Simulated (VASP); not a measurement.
# NbRu (Pm-3m) in VASP: notebook

NbRu is run at these levels: r2SCAN; tasks: single point.

Program: VASP 6.6.1. These are calculated values, not measurements. Logs are shortened: lines on timing, memory, paths and dates and some standing lists are left out, and cuts for length are marked.

## (1) The cell of the first run

It takes space group Pm-3m (No. 221, cubic). Conventional cell: a = 3.130 Å, b = 3.130 Å, c = 3.130 Å, α = 90.00°, β = 90.00°, γ = 90.00°. Nb (site symmetry m-3m) has 8 Ru at 2.71 Å and 6 Nb at 3.13 Å within 3.6 Å. Within 3.6 Å of Ru (site symmetry m-3m) lie 8 Nb at 2.71 Å and 6 Ru at 3.13 Å.

## (2) Single point, r2SCAN

POSCAR reads:

```
NbRu
1.0
    3.1300234708      0.0000000000      0.0000000000
    0.0000000000      3.1300234708      0.0000000000
    0.0000000000      0.0000000000      3.1300234708
Nb Ru
1 1
Direct
    0.0000000000      0.0000000000      0.0000000000
    0.5000000000      0.5000000000      0.5000000000
```

INCAR.step1 reads:

```
PREC = Accurate ; ENCUT = 520
ISMEAR = -1 ; SIGMA = 0.1
LREAL = F ; LASPH = T
NELM = 60 ; NBANDS = 20
GGA = PE ; ALGO = Normal
EDIFF = 1E-4 ; LWAVE = T
LCHARG = F
```

INCAR.step2 reads:

```
PREC = Accurate ; ENCUT = 520
EDIFF = 1E-6 ; ISMEAR = -1
SIGMA = 0.1 ; LREAL = F
LASPH = T ; NELM = 60
ALGO = Normal ; ISIF = 2
LWAVE = F ; LCHARG = F
METAGGA = R2SCAN ; LMIXTAU = T
NBANDS = 20 ; ISTART = 1
```

KPOINTS reads:

```
regular mesh
0
Gamma
  7 7 7
```

Potentials or basis: VASP PAW PBE potentials, release 64 (Nb_sv, Ru_pv).

Command:

```bash
cat potpaw_PBE.64/Nb_sv/POTCAR potpaw_PBE.64/Ru_pv/POTCAR > POTCAR
cp INCAR.step1 INCAR
mpirun -np 1 vasp_std > vasp.out
cp INCAR.step2 INCAR
mpirun -np 1 vasp_std > vasp.out
```

OUTCAR:

```text
PREC = Accurate
   ENCUT = 520
   EDIFF = 1E-6
   ISMEAR = -1
   LREAL = F
   LASPH = T
   NELM = 60
   ISIF = 2
   METAGGA = R2SCAN
   ISTART = 1

 ion  position               nearest neighbor table
   1  0.000  0.000  0.000-   2 2.71   2 2.71   2 2.71   2 2.71   2 2.71   2 2.71   2 2.71   2 2.71

   2  0.500  0.500  0.500-   1 2.71   1 2.71   1 2.71   1 2.71   1 2.71   1 2.71   1 2.71   1 2.71

  LATTYP: Found a simple cubic cell.
 ALAT       =     3.1300234708

  Lattice vectors:

 A1 = (   3.1300234708,   0.0000000000,   0.0000000000)
 A2 = (   0.0000000000,   3.1300234708,   0.0000000000)
 A3 = (   0.0000000000,   0.0000000000,   3.1300234708)

Analysis of symmetry for initial positions (statically):
=====================================================================
 Subroutine PRICEL returns:
 Original cell was already a primitive cell.

 Routine SETGRP: Setting up the symmetry group for a
 simple cubic supercell.

 Subroutine GETGRP returns: Found 48 space group operations
 (whereof 48 operations were pure point group operations)
 out of a pool of 48 trial point group operations.

The static configuration has the point symmetry O_h .

Analysis of symmetry for dynamics (positions and initial velocities):
=====================================================================
 Subroutine PRICEL returns:
 Original cell was already a primitive cell.

 Routine SETGRP: Setting up the symmetry group for a
 simple cubic supercell.

 Subroutine GETGRP returns: Found 48 space group operations
 (whereof 48 operations were pure point group operations)
 out of a pool of 48 trial point group operations.

The dynamic configuration has the point symmetry O_h .

 Subroutine INISYM returns: Found 48 space group operations
 (whereof 48 operations are pure point group operations),
 and found     1 'primitive' translations

----------------------------------------------------------------------------------------

                                     Primitive cell

  volume of cell :      30.6650

  direct lattice vectors                    reciprocal lattice vectors
     3.130023471  0.000000000  0.000000000     0.319486422  0.000000000  0.000000000
     0.000000000  3.130023471  0.000000000     0.000000000  0.319486422  0.000000000
     0.000000000  0.000000000  3.130023471     0.000000000  0.000000000  0.319486422

  length of vectors
     3.130023471  3.130023471  3.130023471     0.319486422  0.319486422  0.319486422

  position of ions in fractional coordinates (direct lattice)
     0.000000000  0.000000000  0.000000000
     0.500000000  0.500000000  0.500000000

  ion indices of the primitive-cell ions
   primitive index   ion index
                 1           1
                 2           2

----------------------------------------------------------------------------------------

 KPOINTS: regular mesh

Automatic generation of k-mesh.
 Grid dimensions read from file:
 generate k-points for:    7    7    7

 Generating k-lattice:

  Cartesian coordinates                     Fractional coordinates (reciprocal lattice)
     0.045640917  0.000000000  0.000000000     0.142857143  0.000000000  0.000000000
     0.000000000  0.045640917  0.000000000     0.000000000  0.142857143  0.000000000
     0.000000000  0.000000000  0.045640917     0.000000000  0.000000000  0.142857143

  Length of vectors
     0.045640917  0.045640917  0.045640917

  Shift w.r.t. Gamma in fractional coordinates (k-lattice)
     0.000000000  0.000000000  0.000000000

 Subroutine IBZKPT returns following result:
 ===========================================

 Found     20 irreducible k-points:

 Following reciprocal coordinates:
            Coordinates               Weight
  0.000000  0.000000  0.000000      1.000000
  0.142857  0.000000  0.000000      6.000000
  0.285714  0.000000  0.000000      6.000000
  0.428571  0.000000  0.000000      6.000000
  0.142857  0.142857  0.000000     12.000000
  0.285714  0.142857  0.000000     24.000000
[... 12 lines left out ...]
  0.428571  0.428571  0.285714     24.000000
  0.428571  0.428571  0.428571      8.000000
   k-points           NKPTS =     20   k-points in BZ     NKDIM =     20   number of bands    NBANDS=     20
   number of dos      NEDOS =    301   number of ions     NIONS =      2
   total plane-waves  NPLWV =  13824
   dimension x,y,z NGX =    24 NGY =   24 NGZ =   24
   dimension x,y,z NGXF=    48 NGYF=   48 NGZF=   48
   ions per type =               1   1
   NGX,Y,Z   is equivalent  to a cutoff of  12.75, 12.75, 12.75 a.u.
   NGXF,Y,Z  is equivalent  to a cutoff of  25.49, 25.49, 25.49 a.u.
 SYSTEM =  unknown system
   PREC   = accura    normal or accurate (medium, high low for compatibility)
   ISTART =      1    job   : 0-new  1-cont  2-samecut
   ICHARG =      0    charge: 1-file 2-atom 10-const
   ISPIN  =      1    spin polarized calculation?
   LNONCOLLINEAR =      F non collinear calculations
   LSORBIT =      F    spin-orbit coupling
   LASPH  =      T    aspherical Exc in radial PAW
   ENCUT  =  520.0 eV  38.22 Ry    6.18 a.u.   5.82  5.82  5.82*2*pi/ulx,y,z
   NELM   =     60;   NELMIN=  2; NELMDL=  0     # of ELM steps
   EDIFF  = 0.1E-05   stopping-criterion for ELM
   LREAL  =      F    real-space projection
   EDIFFG = 0.1E-04   stopping-criterion for IOM
   NSW    =      0    number of steps for IOM
   IBRION =     -1    ionic relax: 0-MD 1-quasi-New 2-CG
   NFREE  =      0    steps in history (QN), initial steepest desc. (CG)
   ISIF   =      2    stress and relaxation
   ISYM   =      2    0-nonsym 1-usesym 2-fastsym
   POTIM  = 0.5000    time-step for ionic-motion
   TEBEG  =    0.0;   TEEND  =   0.0 temperature during run
   PSTRESS=    0.0 pullay stress
   NELECT =      27.0000    total number of electrons
   NUPDOWN=      -1.0000    fix difference up-down
   EMIN   =  10.00;   EMAX   =-10.00  energy-range for DOS
   EFERMI =   0.00;   METHOD = LEGACY
   ISMEAR =    -1;   SIGMA  =   0.10  broadening in eV -4-tet -1-fermi 0-gaus
   EFERMI_NEDOS =   21; number of points for ismear=-14 and -15
   IALGO  =     38    algorithm
   IMIX   =      4    mixing-type and parameters
     AMIX     =   0.40;   BMIX     =  1.00
     AMIX_MAG =   1.60;   BMIX_MAG =  1.00
  volume/ion in A,a.u.               =      15.33       103.47
  Fermi-wavevector in a.u.,A,eV,Ry     =   1.569092  2.965154 33.498233  2.462051
  Thomas-Fermi vector in A             =   2.671026
   LORBIT       =      0    0 simple, 1 ext, 2 COOP (PROOUT), +10 PAW based schemes
   METAGGA = R2SCAN    functional components
   LHFCALC =     F    Hartree Fock is set to
   AEXX    =    0.0000 exact exchange contribution
   IVDW    =     0    specifies the selected vdW correction
   LEPSILON=     F    determine dielectric tensor
   LRPA    =     F    only Hartree local field effects (RPA)
 non-spin polarized calculation
  energy-cutoff  :      520.00
  volume of cell :       30.66
 maximum number of plane-waves:       846
 NGX is ok and might be reduce to    24
   NGX = 11   NGY = 11   NGZ = 11

 number of electron      26.9999996 magnetization

 Free energy of the ion-electron system (eV)
  ---------------------------------------------------
  ext. energy  EPLUGINS =         0.00000000
  ---------------------------------------------------
  free energy    TOTEN  =       -50.74664023 eV

  energy without entropy =      -50.67194595  energy(sigma->0) =      -50.70929309

 E-fermi :  13.1840     XC(G=0): -14.5950

 val. band max:       13.0758656735   @ k =   0.4286   0.0000   0.0000
 cond. band min:      13.1974956305   @ k =   0.4286   0.4286   0.4286
 fundamental gap:      0.1216299570
 Fermi energy:        13.1840384245

 k-point     1 :       0.0000    0.0000    0.0000
  band No.  band energies     occupation
      1     -44.2636      2.00000
      2     -31.4427      2.00000
      3     -31.4427      2.00000
      4     -31.4427      2.00000
      5     -19.3849      2.00000
      6     -19.3849      2.00000
[... 12 lines left out ...]
     19      22.2332      0.00000
     20      22.2332      0.00000

 k-point     2 :       0.1429    0.0000    0.0000
  band No.  band energies     occupation
      1     -44.2572      2.00000
      2     -31.4640      2.00000
      3     -31.4388      2.00000
      4     -31.4388      2.00000
      5     -19.4821      2.00000
      6     -19.3842      2.00000
[... 12 lines left out ...]
     19      21.0111      0.00000
     20      21.6157      0.00000

 k-point     3 :       0.2857    0.0000    0.0000
  band No.  band energies     occupation
      1     -44.2430      2.00000
      2     -31.5114      2.00000
      3     -31.4300      2.00000
      4     -31.4300      2.00000
      5     -19.6956      2.00000
      6     -19.3825      2.00000
[... 12 lines left out ...]
     19      18.8858      0.00000
     20      21.6154      0.00000

 k-point     4 :       0.4286    0.0000    0.0000
  band No.  band energies     occupation
      1     -44.2316      2.00000
      2     -31.5491      2.00000
      3     -31.4229      2.00000
      4     -31.4229      2.00000
      5     -19.8622      2.00000
      6     -19.3812      2.00000
[... 12 lines left out ...]
     19      17.8961      0.00000
     20      21.6154      0.00000

 k-point     5 :       0.1429    0.1429    0.0000
  band No.  band energies     occupation
      1     -44.2505      2.00000
      2     -31.4681      2.00000
      3     -31.4551      2.00000
      4     -31.4351      2.00000
      5     -19.4949      2.00000
      6     -19.4586      2.00000
[... 12 lines left out ...]
     19      21.6150      0.00000
     20      21.7708      0.00000
[... 261 lines left out ...]
      6     -19.6257      2.00000
[... 12 lines left out ...]
     19      21.6143      0.00000
     20      23.5567      0.00000

 k-point    18 :       0.4286    0.2857    0.2857
  band No.  band energies     occupation
      1     -44.1773      2.00000
      2     -31.5555      2.00000
      3     -31.5072      2.00000
      4     -31.4992      2.00000
      5     -19.7669      2.00000
      6     -19.6299      2.00000
[... 12 lines left out ...]
     19      21.0896      0.00000
     20      21.6145      0.00000

 k-point    19 :       0.4286    0.4286    0.2857
  band No.  band energies     occupation
      1     -44.1627      2.00000
      2     -31.5521      2.00000
      3     -31.5517      2.00000
      4     -31.4950      2.00000
      5     -19.7564      2.00000
      6     -19.7558      2.00000
[... 12 lines left out ...]
     19      21.4667      0.00000
     20      21.6138      0.00000

 k-point    20 :       0.4286    0.4286    0.4286
  band No.  band energies     occupation
      1     -44.1487      2.00000
      2     -31.5437      2.00000
      3     -31.5413      2.00000
      4     -31.5413      2.00000
      5     -19.7642      2.00000
      6     -19.7642      2.00000
[... 12 lines left out ...]
     19      21.6863      0.00000
     20      22.0168      0.00000

------------------------ aborting loop because EDIFF is reached ----------------------------------------

  FORCE on cell =-STRESS in cart. coord.  units (eV):
  Direction    XX          YY          ZZ          XY          YZ          ZX
  --------------------------------------------------------------------------------------
  -------------------------------------------------------------------------------------
  Total        1.4476069      1.4476069      1.4476069     -0.0000000     -0.0000000      0.0000000
  in kB       75.6342393     75.6342393     75.6342393     -0.0000000     -0.0000000      0.0000000
  external PRESSURE =      75.6342393 kB  Pullay stress =       0.0000000 kB

 VOLUME and BASIS-vectors are now :
 -----------------------------------------------------------------------------
  energy-cutoff  :      520.00
  volume of cell :       30.66
      direct lattice vectors                 reciprocal lattice vectors
     3.130023471  0.000000000  0.000000000     0.319486422  0.000000000  0.000000000
     0.000000000  3.130023471  0.000000000     0.000000000  0.319486422  0.000000000
     0.000000000  0.000000000  3.130023471     0.000000000  0.000000000  0.319486422

 POSITION                                       TOTAL-FORCE (eV/Angst)
 -----------------------------------------------------------------------------------
      0.00000      0.00000      0.00000         0.000000      0.000000      0.000000
      1.56501      1.56501      1.56501         0.000000      0.000000      0.000000
 -----------------------------------------------------------------------------------
    total drift:                                0.000000      0.000000     -0.000000

  FREE ENERGIE OF THE ION-ELECTRON SYSTEM (eV)
  ---------------------------------------------------
  free  energy   TOTEN  =       -50.7466402299 eV

  energy  without entropy=      -50.6719459460  energy(sigma->0) =      -50.70929309
```

Wall time 35 s (1 thread of Intel Xeon 8259CL, shared host); peak memory 0.15 GiB.

What came out:

```yaml
Free_energy: -50.7466 eV
Pressure: 7.6 GPa
```

Levels at points of the mesh, in eV from the Fermi level:
```tsv
k point	band 9	band 10	band 11	band 12	band 13	band 14	band 15	band 16	band 17	band 18
(0.00, 0.00, 0.00)	-6.35	-6.35	-2.60	-2.60	-2.60	0.97	0.97	3.74	3.74	3.74
```

Caveat: the PAW data sets were made with another functional, which shifts forces and pressure a little.

## (3) Single point, r2SCAN

This run uses another cell than the first one, of 15.82 Å³/atom, 1.032 times its volume.

POSCAR reads:

```
NbRu
1.0
    3.1626302286      0.0000000000      0.0000000000
    0.0000000000      3.1626302286      0.0000000000
    0.0000000000      0.0000000000      3.1626302286
Nb Ru
1 1
Direct
    0.0000000000      0.0000000000      0.0000000000
    0.5000000000      0.5000000000      0.5000000000
```

INCAR.step1 reads:

```
SYSTEM = NbRu
ALGO = Normal ; EDIFF = 1E-4
ENCUT = 520 ; GGA = PE
ISMEAR = -1 ; LASPH = .TRUE.
LCHARG = .FALSE. ; LREAL = .FALSE.
LWAVE = .TRUE. ; NBANDS = 20
NELM = 100 ; PREC = Accurate
SIGMA = 0.1
```

INCAR.step2 reads:

```
SYSTEM = NbRu
ALGO = Normal ; EDIFF = 1E-7
ENCUT = 520 ; ISIF = 2
ISMEAR = -1 ; ISTART = 1
LASPH = .TRUE. ; LCHARG = .TRUE.
LELF = .TRUE. ; LMIXTAU = .TRUE.
LREAL = .FALSE. ; LVHAR = .TRUE.
LWAVE = .FALSE. ; METAGGA = R2SCAN
NBANDS = 20 ; NELM = 100
PREC = Accurate ; SIGMA = 0.1
```

KPOINTS reads:

```
k-points
0
G
  7 7 7
  0 0 0
```

Potentials or basis: VASP PAW PBE potentials, release 64 (Nb_sv, Ru_pv).

Command:

```bash
cat potpaw_PBE.64/Nb_sv/POTCAR potpaw_PBE.64/Ru_pv/POTCAR > POTCAR
cp INCAR.step1 INCAR
mpirun -np 1 vasp_std > vasp.out
cp INCAR.step2 INCAR
mpirun -np 1 vasp_std > vasp.out
```

Wall time 47 s (1 thread of Intel Xeon 8259CL, shared host); peak memory 0.15 GiB.

It converged, with:

| Item | Value |
| --- | --- |
| Free energy | -50.7675 eV |
| Pressure | -0.6 GPa |

Levels at points of the mesh, in eV from the Fermi level:
| k point | band 11 | band 12 | band 13 | band 14 | band 15 | band 16 |
| --- | --- | --- | --- | --- | --- | --- |
| (0.00, 0.00, 0.00) | -2.50 | -2.50 | -2.50 | 0.94 | 0.94 | 3.58 |

Caveat: the PAW data sets were made with another functional, which shifts forces and pressure a little.

## (4) Single point, r2SCAN

This run uses another cell than the first one, of 16.30 Å³/atom, 1.063 times its volume.

POSCAR reads:

```
NbRu
1.0
    3.1945781508      0.0000000000      0.0000000000
    0.0000000000      3.1945781508      0.0000000000
    0.0000000000      0.0000000000      3.1945781508
Nb Ru
1 1
Direct
    0.0000000000      0.0000000000      0.0000000000
    0.5000000000      0.5000000000      0.5000000000
```

INCAR.step1 reads:

```
PREC = Accurate ; ENCUT = 520
ISMEAR = -1 ; SIGMA = 0.1
LREAL = F ; LASPH = T
NELM = 100 ; NBANDS = 20
GGA = PE ; ALGO = Normal
EDIFF = 1E-4 ; LWAVE = T
LCHARG = F
```

INCAR.step2 reads:

```
PREC = Accurate ; ENCUT = 520
EDIFF = 1E-7 ; ISMEAR = -1
SIGMA = 0.1 ; LREAL = F
LASPH = T ; NELM = 100
ALGO = Normal ; ISIF = 2
LWAVE = F ; LCHARG = F
METAGGA = R2SCAN ; LMIXTAU = T
NBANDS = 20 ; ISTART = 1
```

KPOINTS reads:

```
regular mesh
0
Gamma
  7 7 7
```

Command:

```bash
cat potpaw_PBE.64/Nb_sv/POTCAR potpaw_PBE.64/Ru_pv/POTCAR > POTCAR
cp INCAR.step1 INCAR
mpirun -np 1 vasp_std > vasp.out
cp INCAR.step2 INCAR
mpirun -np 1 vasp_std > vasp.out
```

It took 62 s on 1 thread of Intel Xeon 8259CL, shared host; peak memory 0.15 GiB.

The run converged. Its results:

```yaml
Free_energy: -50.7426 eV
Pressure: -7.6 GPa
```

Levels at points of the mesh, in eV from the Fermi level:
| k point | band 9 | band 10 | band 11 | band 12 | band 13 | band 14 | band 15 | band 16 | band 17 | band 18 |
| --- | --- | --- | --- | --- | --- | --- | --- | --- | --- | --- |
| (0.00, 0.00, 0.00) | -5.83 | -5.83 | -2.40 | -2.40 | -2.40 | 0.91 | 0.91 | 3.43 | 3.43 | 3.43 |

Caveat: the PAW data sets were made with another functional, which shifts forces and pressure a little.

(Continued in part 2 of 2.)
